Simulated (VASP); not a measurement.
# YIn (Pm-3m) in VASP: notebook

Runs on YIn. Level: r2SCAN. Tasks: single point.

Everything below comes from runs of VASP 6.6.1. Logs are shortened: lines on timing, memory, paths and dates and some standing lists are left out, and cuts for length are marked.

### 1 The cell of the first run

The structure is cubic, space group Pm-3m (No. 221). The conventional cell has a = 3.537 Å, b = 3.537 Å, c = 3.537 Å, α = 90.00°, β = 90.00°, γ = 90.00°. Y (site symmetry m-3m) has 8 In at 3.06 Å and 6 Y at 3.54 Å within 4.0 Å. In (site symmetry m-3m) has 8 Y at 3.06 Å and 6 In at 3.54 Å within 4.0 Å.

### 2 Single point, r2SCAN

POSCAR

```
YIn
1.0
    3.5368906912      0.0000000000      0.0000000000
    0.0000000000      3.5368906912      0.0000000000
    0.0000000000      0.0000000000      3.5368906912
Y In
1 1
Direct
    0.5000000000      0.5000000000      0.5000000000
    0.0000000000      0.0000000000      0.0000000000
```

INCAR.step1

```
ALGO = Normal ; EDIFF = 1E-4
ENCUT = 520 ; GGA = PE
ISMEAR = -1 ; LASPH = T
LCHARG = F ; LREAL = F
LWAVE = T ; NBANDS = 19
NELM = 60 ; PREC = Accurate
SIGMA = 0.05
```

INCAR.step2

```
ALGO = Normal ; EDIFF = 1E-6
ENCUT = 520 ; ISIF = 2
ISMEAR = -1 ; ISTART = 1
LASPH = T ; LCHARG = F
LMIXTAU = T ; LREAL = F
LWAVE = F ; METAGGA = R2SCAN
NBANDS = 19 ; NELM = 60
PREC = Accurate ; SIGMA = 0.05
```

KPOINTS

```
k-points
0
Gamma
  10 10 10
```

Potentials or basis: VASP PAW PBE potentials, release 64 (Y_sv, In_d).

Started as:

```bash
> cat potpaw_PBE.64/Y_sv/POTCAR potpaw_PBE.64/In_d/POTCAR > POTCAR
> cp INCAR.step1 INCAR
> mpirun -np 1 vasp_std > vasp.out
> cp INCAR.step2 INCAR
> mpirun -np 1 vasp_std > vasp.out
```

OUTCAR:

```text
EDIFF = 1E-6
   ENCUT = 520
   ISIF = 2
   ISMEAR = -1
   ISTART = 1
   LASPH = T
   LREAL = F
   METAGGA = R2SCAN
   NELM = 60
   PREC = Accurate

 ion  position               nearest neighbor table
   1  0.500  0.500  0.500-   2 3.06   2 3.06   2 3.06   2 3.06   2 3.06   2 3.06   2 3.06   2 3.06

   2  0.000  0.000  0.000-   1 3.06   1 3.06   1 3.06   1 3.06   1 3.06   1 3.06   1 3.06   1 3.06

  LATTYP: Found a simple cubic cell.
 ALAT       =     3.5368906912

  Lattice vectors:

 A1 = (   3.5368906912,   0.0000000000,   0.0000000000)
 A2 = (   0.0000000000,   3.5368906912,   0.0000000000)
 A3 = (   0.0000000000,   0.0000000000,   3.5368906912)

Analysis of symmetry for initial positions (statically):
=====================================================================
 Subroutine PRICEL returns:
 Original cell was already a primitive cell.

 Routine SETGRP: Setting up the symmetry group for a
 simple cubic supercell.

 Subroutine GETGRP returns: Found 48 space group operations
 (whereof 48 operations were pure point group operations)
 out of a pool of 48 trial point group operations.

The static configuration has the point symmetry O_h .

Analysis of symmetry for dynamics (positions and initial velocities):
=====================================================================
 Subroutine PRICEL returns:
 Original cell was already a primitive cell.

 Routine SETGRP: Setting up the symmetry group for a
 simple cubic supercell.

 Subroutine GETGRP returns: Found 48 space group operations
 (whereof 48 operations were pure point group operations)
 out of a pool of 48 trial point group operations.

The dynamic configuration has the point symmetry O_h .

 Subroutine INISYM returns: Found 48 space group operations
 (whereof 48 operations are pure point group operations),
 and found     1 'primitive' translations

----------------------------------------------------------------------------------------

                                     Primitive cell

  volume of cell :      44.2451

  direct lattice vectors                    reciprocal lattice vectors
     3.536890691  0.000000000  0.000000000     0.282734211  0.000000000  0.000000000
     0.000000000  3.536890691  0.000000000     0.000000000  0.282734211  0.000000000
     0.000000000  0.000000000  3.536890691     0.000000000  0.000000000  0.282734211

  length of vectors
     3.536890691  3.536890691  3.536890691     0.282734211  0.282734211  0.282734211

  position of ions in fractional coordinates (direct lattice)
     0.500000000  0.500000000  0.500000000
     0.000000000  0.000000000  0.000000000

  ion indices of the primitive-cell ions
   primitive index   ion index
                 1           1
                 2           2

----------------------------------------------------------------------------------------

 KPOINTS: k-points

Automatic generation of k-mesh.
 Grid dimensions read from file:
 generate k-points for:   10   10   10

 Generating k-lattice:

  Cartesian coordinates                     Fractional coordinates (reciprocal lattice)
     0.028273421  0.000000000  0.000000000     0.100000000  0.000000000  0.000000000
     0.000000000  0.028273421  0.000000000     0.000000000  0.100000000  0.000000000
     0.000000000  0.000000000  0.028273421     0.000000000  0.000000000  0.100000000

  Length of vectors
     0.028273421  0.028273421  0.028273421

  Shift w.r.t. Gamma in fractional coordinates (k-lattice)
     0.000000000  0.000000000  0.000000000

 Subroutine IBZKPT returns following result:
 ===========================================

 Found     56 irreducible k-points:

 Following reciprocal coordinates:
            Coordinates               Weight
  0.000000  0.000000  0.000000      1.000000
  0.100000  0.000000  0.000000      6.000000
  0.200000  0.000000  0.000000      6.000000
  0.300000  0.000000  0.000000      6.000000
  0.400000  0.000000  0.000000      6.000000
  0.500000  0.000000  0.000000      3.000000
[... 16 lines left out ...]
  0.200000  0.100000  0.100000     24.000000
  0.300000  0.100000  0.100000     24.000000
 [... further k-points ...]
   k-points           NKPTS =     56   k-points in BZ     NKDIM =     56   number of bands    NBANDS=     19
   number of dos      NEDOS =    301   number of ions     NIONS =      2
   total plane-waves  NPLWV =  21952
   dimension x,y,z NGX =    28 NGY =   28 NGZ =   28
   dimension x,y,z NGXF=    56 NGYF=   56 NGZF=   56
   ions per type =               1   1
   NGX,Y,Z   is equivalent  to a cutoff of  13.16, 13.16, 13.16 a.u.
   NGXF,Y,Z  is equivalent  to a cutoff of  26.32, 26.32, 26.32 a.u.
 SYSTEM =  unknown system
   PREC   = accura    normal or accurate (medium, high low for compatibility)
   ISTART =      1    job   : 0-new  1-cont  2-samecut
   ICHARG =      0    charge: 1-file 2-atom 10-const
   ISPIN  =      1    spin polarized calculation?
   LNONCOLLINEAR =      F non collinear calculations
   LSORBIT =      F    spin-orbit coupling
   LASPH  =      T    aspherical Exc in radial PAW
   ENCUT  =  520.0 eV  38.22 Ry    6.18 a.u.   6.58  6.58  6.58*2*pi/ulx,y,z
   NELM   =     60;   NELMIN=  2; NELMDL=  0     # of ELM steps
   EDIFF  = 0.1E-05   stopping-criterion for ELM
   LREAL  =      F    real-space projection
   EDIFFG = 0.1E-04   stopping-criterion for IOM
   NSW    =      0    number of steps for IOM
   IBRION =     -1    ionic relax: 0-MD 1-quasi-New 2-CG
   NFREE  =      0    steps in history (QN), initial steepest desc. (CG)
   ISIF   =      2    stress and relaxation
   ISYM   =      2    0-nonsym 1-usesym 2-fastsym
   POTIM  = 0.5000    time-step for ionic-motion
   TEBEG  =    0.0;   TEEND  =   0.0 temperature during run
   PSTRESS=    0.0 pullay stress
   NELECT =      24.0000    total number of electrons
   NUPDOWN=      -1.0000    fix difference up-down
   EMIN   =  10.00;   EMAX   =-10.00  energy-range for DOS
   EFERMI =   0.00;   METHOD = LEGACY
   ISMEAR =    -1;   SIGMA  =   0.05  broadening in eV -4-tet -1-fermi 0-gaus
   EFERMI_NEDOS =   21; number of points for ismear=-14 and -15
   IALGO  =     38    algorithm
   IMIX   =      4    mixing-type and parameters
     AMIX     =   0.40;   BMIX     =  1.00
     AMIX_MAG =   1.60;   BMIX_MAG =  1.00
  volume/ion in A,a.u.               =      22.12       149.29
  Fermi-wavevector in a.u.,A,eV,Ry     =   1.335130  2.523030 24.253372  1.782573
  Thomas-Fermi vector in A             =   2.463858
   LORBIT       =      0    0 simple, 1 ext, 2 COOP (PROOUT), +10 PAW based schemes
   METAGGA = R2SCAN    functional components
   LHFCALC =     F    Hartree Fock is set to
   AEXX    =    0.0000 exact exchange contribution
   IVDW    =     0    specifies the selected vdW correction
   LEPSILON=     F    determine dielectric tensor
   LRPA    =     F    only Hartree local field effects (RPA)
 non-spin polarized calculation
  energy-cutoff  :      520.00
  volume of cell :       44.25
 maximum number of plane-waves:      1215
 NGX is ok and might be reduce to    28
   NGX = 13   NGY = 13   NGZ = 13

 number of electron      24.0000009 magnetization

 Free energy of the ion-electron system (eV)
  ---------------------------------------------------
  ext. energy  EPLUGINS =         0.00000000
  ---------------------------------------------------
  free energy    TOTEN  =       -43.72575565 eV

  energy without entropy =      -43.72091043  energy(sigma->0) =      -43.72333304

 E-fermi :   7.7012     XC(G=0): -11.9647

 val. band max:        7.6624481348   @ k =   0.5000   0.0000   0.0000
 cond. band min:       7.7221912702   @ k =   0.5000   0.5000   0.1000
 fundamental gap:      0.0597431354
 Fermi energy:         7.7012084712

 k-point     1 :       0.0000    0.0000    0.0000
  band No.  band energies     occupation
      1     -36.3608      2.00000
      2     -15.6304      2.00000
      3     -15.6304      2.00000
      4     -15.6304      2.00000
      5      -7.6065      2.00000
      6      -7.6065      2.00000
[... 11 lines left out ...]
     18      12.1550      0.00000
     19      17.4465      0.00000

 k-point     2 :       0.1000    0.0000    0.0000
  band No.  band energies     occupation
      1     -36.3577      2.00000
      2     -15.6753      2.00000
      3     -15.6279      2.00000
      4     -15.6279      2.00000
      5      -7.6033      2.00000
      6      -7.5820      2.00000
[... 11 lines left out ...]
     18      13.0201      0.00000
     19      17.9445      0.00000

 k-point     3 :       0.2000    0.0000    0.0000
  band No.  band energies     occupation
      1     -36.3497      2.00000
      2     -15.7907      2.00000
      3     -15.6213      2.00000
      4     -15.6213      2.00000
      5      -7.5951      2.00000
      6      -7.5177      2.00000
[... 11 lines left out ...]
     18      14.2365      0.00000
     19      17.0133      0.00000

 k-point     4 :       0.3000    0.0000    0.0000
  band No.  band energies     occupation
      1     -36.3398      2.00000
      2     -15.9293      2.00000
      3     -15.6131      2.00000
      4     -15.6131      2.00000
      5      -7.5848      2.00000
      6      -7.4378      2.00000
[... 11 lines left out ...]
     18      15.5439      0.00000
     19      15.8559      0.00000

 k-point     5 :       0.4000    0.0000    0.0000
  band No.  band energies     occupation
      1     -36.3318      2.00000
      2     -16.0383      2.00000
      3     -15.6065      2.00000
      4     -15.6065      2.00000
      5      -7.5765      2.00000
      6      -7.4329      2.00000
[... 11 lines left out ...]
     18      16.9513      0.00000
     19      16.9513      0.00000
[... 334 lines left out ...]
      2     -15.9882      2.00000
      3     -15.9882      2.00000
      4     -15.5501      2.00000
      5      -7.5968      2.00000
      6      -7.4980      2.00000
[... 11 lines left out ...]
     18      14.3299      0.00000
     19      15.4573      0.00000

 k-point    22 :       0.1000    0.1000    0.1000
  band No.  band energies     occupation
      1     -36.3517      2.00000
      2     -15.6793      2.00000
      3     -15.6635      2.00000
      4     -15.6635      2.00000
      5      -7.5659      2.00000
      6      -7.5659      2.00000
[... 11 lines left out ...]
     18      13.5714      0.00000
     19      18.7446      0.00000

 k-point    23 :       0.2000    0.1000    0.1000
  band No.  band energies     occupation
      1     -36.3438      2.00000
      2     -15.7822      2.00000
      3     -15.6623      2.00000
      4     -15.6565      2.00000
      5      -7.5594      2.00000
      6      -7.5026      2.00000
[... 11 lines left out ...]
     18      14.2825      0.00000
     19      17.5855      0.00000

 k-point    24 :       0.3000    0.1000    0.1000
  band No.  band energies     occupation
      1     -36.3341      2.00000
      2     -15.9166      2.00000
      3     -15.6500      2.00000
      4     -15.6479      2.00000
      5      -7.5514      2.00000
      6      -7.4520      2.00000
[... 11 lines left out ...]
     18      15.4591      0.00000
     19      16.7054      0.00000

 [... further k-points ...]
[... 5 lines left out ...]
  --------------------------------------------------------------------------------------
  -------------------------------------------------------------------------------------
  Total        4.4645538      4.4645538      4.4645538      0.0000000      0.0000000     -0.0000000
  in kB      161.6678756    161.6678756    161.6678756      0.0000000      0.0000000     -0.0000000
  external PRESSURE =     161.6678756 kB  Pullay stress =       0.0000000 kB

 VOLUME and BASIS-vectors are now :
 -----------------------------------------------------------------------------
  energy-cutoff  :      520.00
  volume of cell :       44.25
      direct lattice vectors                 reciprocal lattice vectors
     3.536890691  0.000000000  0.000000000     0.282734211  0.000000000  0.000000000
     0.000000000  3.536890691  0.000000000     0.000000000  0.282734211  0.000000000
     0.000000000  0.000000000  3.536890691     0.000000000  0.000000000  0.282734211

 POSITION                                       TOTAL-FORCE (eV/Angst)
 -----------------------------------------------------------------------------------
      1.76845      1.76845      1.76845         0.000000      0.000000      0.000000
      0.00000      0.00000      0.00000         0.000000      0.000000      0.000000
 -----------------------------------------------------------------------------------
    total drift:                               -0.000000      0.000000      0.000000

  FREE ENERGIE OF THE ION-ELECTRON SYSTEM (eV)
  ---------------------------------------------------
  free  energy   TOTEN  =       -43.7257556504 eV

  energy  without entropy=      -43.7209104328  energy(sigma->0) =      -43.72333304
```

It took 94 s on 1 thread of Intel Xeon Platinum 8488C (Sapphire Rapids), shared host; peak memory 0.21 GiB.

Results:

- Free energy: -43.7258 eV
- Pressure: 16.2 GPa
- Band gap on the k mesh: zero (bands 12 and 13 overlap by 2.27 eV)

Caveat: the PAW data sets were made with another functional, which shifts forces and pressure a little; spin-orbit coupling is left out, which moves the levels of the heavy elements.

### 3 Single point, r2SCAN

This run uses another cell than the first one, of 27.65 Å³/atom.

POSCAR

```
YIn
1.0
    3.8100000000      0.0000000000      0.0000000000
    0.0000000000      3.8100000000      0.0000000000
    0.0000000000      0.0000000000      3.8100000000
Y In
1 1
Direct
    0.5000000000      0.5000000000      0.5000000000
    0.0000000000      0.0000000000      0.0000000000
```

INCAR.step1

```
SYSTEM = YIn
ALGO     = Normal         ! electronic algorithm
EDIFF    = 1E-4           ! SCF threshold, eV
ENCUT    = 520            ! plane-wave cutoff, eV
GGA      = PE             ! functional
ISMEAR   = -1             ! smearing method
LASPH    = .TRUE.         ! aspherical terms in the spheres
LCHARG   = .FALSE.        ! write CHGCAR
LREAL    = .FALSE.        ! projectors in reciprocal space
LWAVE    = .TRUE.         ! write WAVECAR
NBANDS   = 19             ! bands
NELM     = 60             ! most SCF steps
PREC     = Accurate       ! precision mode
SIGMA    = 0.05           ! smearing width, eV
```

INCAR.step2

```
SYSTEM = YIn
ALGO     = Normal         ! electronic algorithm
EDIFF    = 1E-6           ! SCF threshold, eV
ENCUT    = 520            ! plane-wave cutoff, eV
ISIF     = 2              ! what is computed and relaxed
ISMEAR   = -1             ! smearing method
ISTART   = 1            
LASPH    = .TRUE.         ! aspherical terms in the spheres
LCHARG   = .FALSE.        ! write CHGCAR
LMIXTAU  = .TRUE.       
LREAL    = .FALSE.        ! projectors in reciprocal space
LWAVE    = .FALSE.        ! write WAVECAR
METAGGA  = R2SCAN         ! meta-GGA
NBANDS   = 19             ! bands
NELM     = 60             ! most SCF steps
PREC     = Accurate       ! precision mode
SIGMA    = 0.05           ! smearing width, eV
```

KPOINTS

```
k-points
0
G
  10 10 10
  0 0 0
```

Potentials or basis: VASP PAW PBE potentials, release 64 (Y_sv, In_d).

Started as:

```bash
> cat potpaw_PBE.64/Y_sv/POTCAR potpaw_PBE.64/In_d/POTCAR > POTCAR
> cp INCAR.step1 INCAR
> mpirun -np 1 vasp_std > vasp.out
> cp INCAR.step2 INCAR
> mpirun -np 1 vasp_std > vasp.out
```

Wall time 1.8 min (1 thread of Intel Xeon Platinum 8488C (Sapphire Rapids), shared host); peak memory 0.22 GiB.

Results (log left out):

```
Free energy            : -44.0815 eV
Pressure               : -2.5 GPa
Band gap on the k mesh : zero (bands 12 and 13 overlap by 2.89 eV)
```

Levels at points of the mesh, in eV from the Fermi level:
```csv
k point,band 8,band 9,band 10,band 11,band 12,band 13,band 14,band 15,band 16,band 17
"(0.00, 0.00, 0.00)",-14.97,-14.97,-8.45,-0.35,-0.35,2.83,2.83,2.83,3.51,3.51
"(0.50, 0.00, 0.00)",-14.96,-14.92,-6.14,-4.35,0.16,0.65,0.65,3.58,4.55,6.48
"(0.50, 0.50, 0.00)",-14.98,-14.85,-5.48,-1.83,-1.83,-0.43,2.19,2.19,4.63,4.74
"(0.50, 0.50, 0.50)",-14.85,-14.85,-2.76,-2.66,-2.66,-2.66,3.52,3.52,3.52,4.75
```

Caveat: the PAW data sets were made with another functional, which shifts forces and pressure a little; spin-orbit coupling is left out, which moves the levels of the heavy elements.
